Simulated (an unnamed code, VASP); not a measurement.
# Cross-check of TaAs between VASP and the unnamed code

One calculation is typed for both programs; each brings its own data sets and cutoff. How far apart do they land? The cell comes out of the VASP series on this material, whose earlier steps may have relaxed, scaled or displaced it; both programs get it as it stands.

Program: the unnamed code. Level of theory: plane waves, with VASP 6.6.1 beside it; single point at r2SCAN and electric field gradients at r2SCAN. Results are calculated unless marked as measured.

**1. The structure**

It takes space group I4_1md (No. 109, tetragonal). The conventional cell has a = 3.443 Å, b = 3.443 Å, c = 11.731 Å, α = 90.00°, β = 90.00°, γ = 90.00°. Nearest to Ta lie 6 As at 2.61 to 2.62 Å. Nearest to As lie 6 Ta at 2.61 to 2.62 Å. Farther neighbours are not listed.

**2. The unnamed code: single point, r2SCAN**

The unnamed code runs on its default PAW (the set named soft_2) files.

With cell and atoms fixed, the geometry can't cause a difference; cores, projectors, grids and the points listed under the comparison can.

Input file input.yaml:

```yaml
crystal:
  lattice:
    - [-1.7216690519, 1.7216690519, 5.8653217915]
    - [1.7216690519, -1.7216690519, 5.8653217915]
    - [1.7216690519, 1.7216690519, -5.8653217915]
  atoms:
    - { symbol: Ta, position: [0.4999798147, 0.9999798147, 0.5] }
    - { symbol: Ta, position: [0.7499798147, 0.7499798147, 0.0] }
    - { symbol: As, position: [0.0826196053, 0.5826196053, 0.5] }
    - { symbol: As, position: [0.3326196053, 0.3326196053, 0.0] }
hamiltonian:
  xc: r2scan
  pseudopotentials: { kind: paw }
kpoints:
  mp_grid: { grid: [11, 11, 11] }
scf:
  occupations: { method: gaussian, width: 0.05 }
  n_extra_bands: 5
output:
  forces: true
  stress: true
  eigenvalues: true
  write_density: true
  write_potential: true
  elf: true
  volumetric_format: npy
```

Launch:

```bash
$ dft run input.yaml --threads 2 --pin off --max-ram 4608MiB --backend cpu --events-out ev --progress --plain --runs-dir out
```

Numbers of over 12 decimals in the logs are rounded to 6 here.

The log of the run:

```text
basis.fft_grid_basis auto: the FFT boxes are laid along the combinations [[1, -1, 0], [0, 1, 0], [1, 0, 1]] of the cell's own vectors, 4.870, 6.351 and 3.443 Å long. The dense box has 36×48×27 points. Along the cell's own vectors, as sized, it would have 48×48×48, 2.37 times as many. Of the 8 symmetry operations that the crystal satisfies within crystal.symmetry.tolerance (time reversal apart; of a slab, those that k [...]
scf.n_extra_bands = 5 over 28 filled bands (N_el = 56.0): the run solves 33 bands
Engine: dft, x86_64-unknown-linux-gnu
Pseudopotentials: kind: paw
Pseudopotential: Ta, paw, valence charge 13, recommended cutoff 500 eV (meta_gga), Ta.paw
Pseudopotential: As, paw, valence charge 15, recommended cutoff 500 eV (meta_gga), As.paw
Functional definition: r2SCAN
  parameter k0 = 0.174
  parameter k1 = 0.065
  parameter a1 = 4.9479
  exchange = r2scan_x(k0 = k0, k1 = k1, a1 = a1)
  correlation = r2scan_c
Crystal: 4 atoms, lattice volume = 69.543 Å³
Basis set: ecut = 500 eV, 1753 PW (Γ), FFT grids on a1−a2, a2, a1+a3, exchange–correlation on 144×192×108 points (64 copies of the dense FFT grid, shifted against one another)
Bands: 33, of which v1, the nominal top of the filled ones, is band 28 counted from 1 (27 counted from 0)
Symmetry: 8 space group operations
Space group: I41md (ITA 109), of the structure as read, at distance tolerance 4.1e-5 Å
k-points: 126 of 1331 (time reversal used)
Non-local potential: Ta, projectors of the file, l = 0: 3, l = 1: 2, l = 2: 2, l = 3: 1
Non-local potential: As, projectors of the file, l = 0: 2, l = 1: 2, l = 2: 3, l = 3: 1
PAW form: soft (Blöchl's): semilocal exchange-correlation on the pseudo side does not see the compensation charge
PAW frozen core: Ta, regenerated for the run's functional (the file was generated under x = pbe(κ = 0.804, μ = 0.219515), c = pbe(β = 0.066725))
PAW frozen core: As, regenerated for the run's functional (the file was generated under x = pbe(κ = 0.804, μ = 0.219515), c = pbe(β = 0.066725))
PAW one-centre angular grid: Ta, 590 points (default); XC on 160 Gauss nodes
PAW one-centre angular grid: As, 590 points (default); XC on 160 Gauss nodes
Initial density: superposition of atomic densities (neutral atoms: chi_scale 0, normalization atom), corrected by the library's trained network
Initial wavefunctions: pseudopotential atomic-orbital guess
Functional: x = r2scan, c = r2scan; τ floored in thin density (d = 2e-4 eV/Å³)
SCF iter   1: F=—  HF=-29620.241955 eV  |F-HF|=—  |Δ(HF+E_count)|=         —  Δρ=8.97e-3  dr2=6.00e-2  dr2_τ=3.50e-2  ethr=1.77e-3  ⟨swp⟩=6.1  Hψ=16750  notcnv=0
preconditioner: auto → Kerker (q_TF=auto, 2.632 Å⁻¹)  [metal: Δε(μ)=0.037 eV  Ē_g=7.722 eV  σ=0.050 eV  W_gap=0.40  n_scr=24 (ndim 8)  ℏωp=19.9 eV  f_vac=0.000  D(μ)=0.53/eV (n_scr^D=2)]
SCF iter   2: F=—  HF=-29620.334195 eV  |F-HF|=—  |Δ(HF+E_count)|=   9.22e-2  Δρ=5.83e-3  dr2=2.11e-2  dr2_τ=1.22e-3  ethr=1.07e-4  ⟨swp⟩=2.0  Hψ=8958  notcnv=0  defer=114
SCF iter   3: F=—  HF=-29620.338598 eV  |F-HF|=—  |Δ(HF+E_count)|=   4.40e-3  Δρ=2.36e-3  dr2=3.45e-3  dr2_τ=1.65e-4  ethr=3.77e-5  ⟨swp⟩=2.0  Hψ=5540  notcnv=0  defer=114
SCF iter   4: F=—  HF=-29620.339497 eV  |F-HF|=—  |Δ(HF+E_count)|=   8.99e-4  Δρ=5.18e-4  dr2=1.94e-4  dr2_τ=1.33e-5  ethr=6.15e-6  ⟨swp⟩=2.8  Hψ=7018  notcnv=0  defer=114
SCF iter   5: F=—  HF=-29620.339554 eV  |F-HF|=—  |Δ(HF+E_count)|=   5.73e-5  Δρ=1.64e-4  dr2=2.16e-5  dr2_τ=9.50e-7  ethr=3.46e-7  ⟨swp⟩=2.1  Hψ=5417  notcnv=0  defer=114
SCF iter   6: F=—  HF=-29620.339571 eV  |F-HF|=—  |Δ(HF+E_count)|=   1.65e-5  Δρ=4.31e-5  dr2=1.55e-6  dr2_τ=2.67e-8  ethr=3.85e-8  ⟨swp⟩=2.0  Hψ=5322  notcnv=0  defer=114
SCF iter   7: F=-29620.339572 eV  HF=-29620.339572 eV  |F-HF|=4.22e-8  |Δ(HF+E_count)|=   8.92e-7  Δρ=1.12e-5  dr2=9.15e-8  dr2_τ=3.30e-9  ethr=1.79e-10  ⟨swp⟩=11.7  Hψ=30722  notcnv=0
SCF 1 converged in 7 iterations: F = -29620.339572 eV  dr2 = 9.15e-8
  greatest PAW one-centre occupation: 0.999 electrons in one spin orbital (limit 2), on the As atom at site 3 (counted from 0), in its partial waves of l = 2
SCF converged after 7 iterations
Free energy (F): -29620.339572 eV
Harris-Foulkes:  -29620.339572 eV  (|F-HF|=4.22e-8)
Internal energy: -29620.338867 eV  (E = F + TS)
E sigma→0 (E₀):  -29620.339219 eV
Entropy (-TS):   -0.000705 eV (-0.176 meV/atom)
Fermi energy:    17.027690 eV
--- Per-component energies (eV) ---
  E_band       = -599.488106
  E_kinetic    = 945.437829
  E_local      = -4048.775366  (includes V_loc(G=0)·N_el)
  E_nonlocal   = -1310.032121
  E_hartree    = 2101.972716
  E_xc         = -560.407120
  E_vxc        = -616.999468  (∫ρ·V_xc dr)
  E_paw        = -20543.275369  (= ΣΔE_a)
  E_vpaw       = 195.863125  (= ΣTr[D̂ρ^β])
  E_aug_tail   = 0.000156  (compensation charges beyond the density's cutoff)
  E_vtau       = 31.078571  (kinetic-family band-sum trace: ∫τ·v_τ [+ j·A + Jᵃ·Aᵃ] dr)
  E_ewald      = -6200.832215
  E_core_change = -4.427376  (= ΣΔE_core)
  E_smearing   = -0.000705  (= −TS)
  E_closure    = -0.000000  (closes the sum)
  Σ components = -29620.339572   (vs F -29620.339572, Δ=0.00e0)
--- Forces (eV/Å), atoms counted from 1 ---
  atom   1  Ta     0.00000000    -0.00000000     0.00456629
  atom   2  Ta    -0.00000000     0.00000000     0.00456629
  atom   3  As    -0.00000000     0.00000000    -0.00458925
  atom   4  As     0.00000000     0.00000000    -0.00458925
  max |Σ_I F_I| component: 4.59e-5 eV/Å
--- Stress (GPa, compression-positive) ---
       -0.409883       0.000000       0.000000
        0.000000      -0.409883      -0.000000
        0.000000      -0.000000      -0.408692
  P = ⅓ Tr σ = -0.4095 GPa (-4.095 kbar)
--- Band table (eV; the first three rows and the last of 126) ---
  k-point 0: bands = [... 24 lower, 14.5677, 14.9754, 15.2226, 15.2226, 17.9880, 18.6838, 19.5113, 20.2217, ... 1 higher]
  k-point 1: bands = [... 24 lower, 14.1620, 14.7701, 15.4686, 15.6606, 17.6232, 18.2016, 19.7017, 19.8037, ... 1 higher]
  k-point 2: bands = [... 24 lower, 13.5585, 15.0531, 15.9526, 16.1458, 17.3192, 17.4500, 19.2351, 20.1351, ... 1 higher]
  k-point 125: bands = [... 24 lower, 13.9720, 14.4933, 15.5576, 16.1588, 17.9968, 18.7696, 19.1301, 19.4770, ... 1 higher]
```

Wall time 20 s (2 threads of Intel Xeon Platinum 8559C (Emerald Rapids), shared host); peak memory 0.71 GiB; 40 s of CPU time.

The column dr2 measures how far the density is from self-consistency, as an energy; F and HF (Harris–Foulkes) agree once it is small.

The run ends at a pressure of -0.41 GPa, with forces up to 0.0046 eV/Å.

**3. VASP: single point, r2SCAN**

The same cell, functional, mesh and smearing now go to VASP, with its own data sets and cutoff.

Lines of VASP's logs that name or quote its potential files are left out.

Input file INCAR:

```
SYSTEM = TaAs
PREC = Accurate
ENCUT = 400
EDIFF = 1E-06
NELM = 100
ISMEAR = 0
SIGMA = 0.05
LREAL = .FALSE.
ALGO = Normal
METAGGA = R2SCAN
LASPH = .TRUE.
NBANDS = 22
LORBIT = 11
LWAVE = .FALSE.
LCHARG = .TRUE.
ISIF = 2
LELF = .TRUE.
LVHAR = .TRUE.
```

Input file POSCAR:

```
TaAs
1.0
   -1.7216690519      1.7216690519      5.8653217915
    1.7216690519     -1.7216690519      5.8653217915
    1.7216690519      1.7216690519     -5.8653217915
Ta As
2 2
Direct
    0.4999798147      0.9999798147      0.5000000000
    0.7499798147      0.7499798147      0.0000000000
    0.0826196053      0.5826196053      0.5000000000
    0.3326196053      0.3326196053      0.0000000000
```

Input file KPOINTS:

```
Automatic mesh
0
Gamma
11 11 11
0 0 0
```

The projector-augmented-wave data sets are Ta_pv and As (PBE family, release 64).

Launch:

```bash
$ mpirun -np 4 vasp_std
```

The log of the run:

```text
[banner, memory and clock lines left out]
running    4 mpi-ranks, on    1 nodes
 distrk:  each k-point on    4 cores,    1 groups
 distr:  one band on    1 cores,    4 groups

 POSCAR found type information on POSCAR TaAs
 POSCAR found :  2 types and       4 ions
|                                                                             |
|               ----> ADVICE to this user running VASP <----                  |
|                                                                             |
|     You enforced a specific xc type in the INCAR file but a different       |
|     [... a line on the potential file left out ...]
|     I HOPE YOU KNOW WHAT YOU ARE DOING!                                     |
|                                                                             |

 LDA part: xc-table for (None), standard interpolation
|                                                                             |
|           W    W    AA    RRRRR   N    N  II  N    N   GGGG   !!!           |
|           W    W   A  A   R    R  NN   N  II  NN   N  G    G  !!!           |
|           W    W  A    A  R    R  N N  N  II  N N  N  G       !!!           |
|           W WW W  AAAAAA  RRRRR   N  N N  II  N  N N  G  GGG   !            |
|           WW  WW  A    A  R   R   N   NN  II  N   NN  G    G                |
|           W    W  A    A  R    R  N    N  II  N    N   GGGG   !!!           |
|                                                                             |
|     The number of bands has been changed from the values supplied in        |
|     The orbitals not found in the WAVECAR file will be initialized with     |
|     random numbers, which is usually adequate. For correlated               |
|     calculations, however, you should redo the groundstate calculation.     |
|     I found NBANDS = 22. Now, NBANDS = 24.                                  |
|                                                                             |

 POSCAR, INCAR and KPOINTS ok, starting setup
 FFT: planning ... GRIDC
 FFT: planning ... GRID_SOFT
 FFT: planning ... GRID
 WAVECAR not read
 entering main loop
       N       E                     dE             d eps       ncg     rms          rms(c)
DAV:   1     0.117889278721E+03    0.11789E+03   -0.14826E+04  6072   0.109E+03
DAV:   2    -0.129026088310E+03   -0.24692E+03   -0.23581E+03  7128   0.322E+02
DAV:   3    -0.137632022643E+03   -0.86059E+01   -0.84331E+01  7928   0.571E+01
DAV:   4    -0.137742183841E+03   -0.11016E+00   -0.11007E+00  6920   0.650E+00
DAV:   5    -0.137743749039E+03   -0.15652E-02   -0.15648E-02  7960   0.678E-01    0.222E+01
DAV:   6    -0.129026788376E+03    0.87170E+01   -0.53656E+00  7248   0.180E+01    0.852E+00
DAV:   7    -0.129068836457E+03   -0.42048E-01   -0.41862E-01  8160   0.452E+00    0.311E+00
DAV:   8    -0.129083326710E+03   -0.14490E-01   -0.57598E-02  6656   0.152E+00    0.788E-01
DAV:   9    -0.129082205114E+03    0.11216E-02   -0.33415E-03  7560   0.338E-01    0.258E-01
DAV:  10    -0.129082815505E+03   -0.61039E-03   -0.96425E-04  7416   0.202E-01    0.425E-02
DAV:  11    -0.129082797486E+03    0.18019E-04   -0.12443E-04  7472   0.684E-02    0.145E-02
DAV:  12    -0.129082796137E+03    0.13493E-05   -0.78640E-06  7512   0.191E-02    0.120E-02
DAV:  13    -0.129082795572E+03    0.56524E-06   -0.74367E-07  4648   0.484E-03
   1 F= -.12908280E+03 E0= -.12908244E+03  d E =-.705552E-03
```

OUTCAR, selected parts (step 3):

```text
ion  position               nearest neighbor table
   1  0.500  1.000  0.500-   4 2.61   4 2.61   3 2.62   3 2.62   3 2.62   3 2.62   2 3.40   2 3.40
                             2 3.40   2 3.40
   2  0.750  0.750  0.000-   3 2.61   3 2.61   4 2.62   4 2.62   4 2.62   4 2.62   1 3.40   1 3.40
                             1 3.40   1 3.40
   3  0.083  0.583  0.500-   2 2.61   2 2.61   1 2.62   1 2.62   1 2.62   1 2.62
   4  0.333  0.333  0.000-   1 2.61   1 2.61   2 2.62   2 2.62   2 2.62   2 2.62

  LATTYP: Found a body centered tetragonal cell.
 ALAT       =     3.4433381038
 C/A-ratio  =     3.4067649558

 Subroutine GETGRP returns: Found  8 space group operations
 (whereof  4 operations were pure point group operations)

The static configuration has the point symmetry C_2v.
 The point group associated with its full space group is C_4v.

 Found    126 irreducible k-points:

   k-points           NKPTS =    126   k-points in BZ     NKDIM =    126   number of bands    NBANDS=     24

   dimension x,y,z NGX =    42 NGY =   42 NGZ =   42
   dimension x,y,z NGXF=    84 NGYF=   84 NGZF=   84

   ENCUT  =  400.0 eV  29.40 Ry    5.42 a.u.  10.36 10.36 10.36*2*pi/ulx,y,z

   NELECT =      32.0000    total number of electrons

 k-points in reciprocal lattice and weights: Automatic mesh
   0.00000000  0.00000000  0.00000000       0.001
   0.09090909  0.00000000  0.00000000       0.006
   0.18181818  0.00000000  0.00000000       0.006
   0.27272727  0.00000000  0.00000000       0.006
   0.36363636 -0.00000000  0.00000000       0.006
   0.45454545  0.00000000  0.00000000       0.006
   0.09090909  0.09090909  0.00000000       0.006
   0.18181818  0.09090909  0.00000000       0.012
   0.27272727  0.09090909  0.00000000       0.012
[...]
-0.45454545  0.45454545  0.45454545       0.003
  -0.45454545 -0.45454545  0.45454545       0.002

 average (electrostatic) potential at core
       1 -42.0584       2 -42.0584       3 -52.3338       4 -52.3338

 E-fermi :   6.9341

 k-point     1 :       0.0000    0.0000    0.0000
  band No.  band energies     occupation
    ...
     12       4.2575      2.00000
     13       4.4742      2.00000
     14       4.8821      2.00000
     15       5.1366      2.00000
     16       5.1366      2.00000
     17       7.8852      0.00000
     18       8.5805      0.00000
     19       9.4163      0.00000
     20      10.1354      0.00000
     21      10.1354      0.00000
    ...

 k-point     2 :       0.0909    0.0000    0.0000
  band No.  band energies     occupation
    ...
     12       4.1717      2.00000
     13       4.4824      2.00000
     14       4.7708      2.00000
     15       5.1002      2.00000
     16       5.4154      2.00000
     17       7.7241      0.00000
     18       8.3809      0.00000
     19       9.3820      0.00000
     20       9.7886      0.00000
     21      10.4297      0.00000
    ...

 k-point     3 :       0.1818    0.0000    0.0000
  band No.  band energies     occupation
    ...
     12       3.9617      2.00000
     13       4.6411      2.00000
     14       4.9343      2.00000
     15       4.9496      2.00000
     16       5.8296      2.00000
     17       7.4726      0.00000
     18       8.1457      0.00000
     19       8.8021      0.00000
     20       9.5498      0.00000
     21      10.0938      0.00000
    ...

  Total        0.0286252      0.0286252     -0.0120194      0.0000000      0.0000000      0.0000000
  in kB        0.6594890      0.6594890     -0.2769118      0.0000000      0.0000000      0.0000000
  external PRESSURE =       0.3473554 kB  Pullay stress =       0.0000000 kB

  energy-cutoff  :      400.00
  volume of cell :       69.54
      direct lattice vectors                 reciprocal lattice vectors
    -1.721669052  1.721669052  5.865321792     0.000000000  0.290415861  0.085246815
     1.721669052 -1.721669052  5.865321792     0.290415861  0.000000000  0.085246815
     1.721669052  1.721669052 -5.865321792     0.290415861  0.290415861  0.000000000

 POSITION                                       TOTAL-FORCE (eV/Angst)
 -----------------------------------------------------------------------------------
      1.72167     -0.00000      5.86509        -0.000000     -0.000000      0.004783
      0.00000      0.00000      8.79775         0.000000      0.000000      0.004783
      1.72167      0.00000      0.96918        -0.000000      0.000000     -0.004783
      0.00000      0.00000      3.90184         0.000000     -0.000000     -0.004783
 -----------------------------------------------------------------------------------
    total drift:                               -0.000001     -0.000001      0.000319

  FREE ENERGIE OF THE ION-ELECTRON SYSTEM (eV)
  ---------------------------------------------------
  free  energy   TOTEN  =      -129.0827955716 eV

  energy  without entropy=     -129.0820900195  energy(sigma->0) =     -129.08244280

 total charge
# of ion       s       p       d       tot
------------------------------------------
    1        0.282   6.165   2.386   8.833
    2        0.282   6.165   2.386   8.833
    3        1.191   1.723   0.085   2.999
    4        1.191   1.723   0.085   2.999
--------------------------------------------------
tot          2.947  15.777   4.941  23.665

[... 3 further parts left out ...]
```

The run ends at a pressure of 0.03 GPa, with forces up to 0.0048 eV/Å.

**4. Comparison**

Known differences besides the PAW data sets themselves: VASP keeps PBE cores, the unnamed code makes them for the functional; the data sets hold 56 valence electrons in the unnamed code (default PAW (the set named soft_2) files) and 32 in VASP; the cutoff is 500 eV in the unnamed code and 400 eV in VASP. Total energies have different zeros and are not compared.

Compared:

```
      quantity  unnamed  VASP  difference
pressure (GPa)   -0.41  0.03       -0.44
```

(Part 1 of 2 ends here.)

[Lines on the potential files, build, host, timing and source positions are cut from VASP's logs without a mark.]

[Logs are printed without paths, hosts, clocks, repeated set-up lines and the standing remarks that a program may print on its own settings, such as how far it seeks lower states.]

[Hosts, paths, dates, database ids (printed as entryN), source tags and the programs' standing remarks are cut or masked in the printed files.]
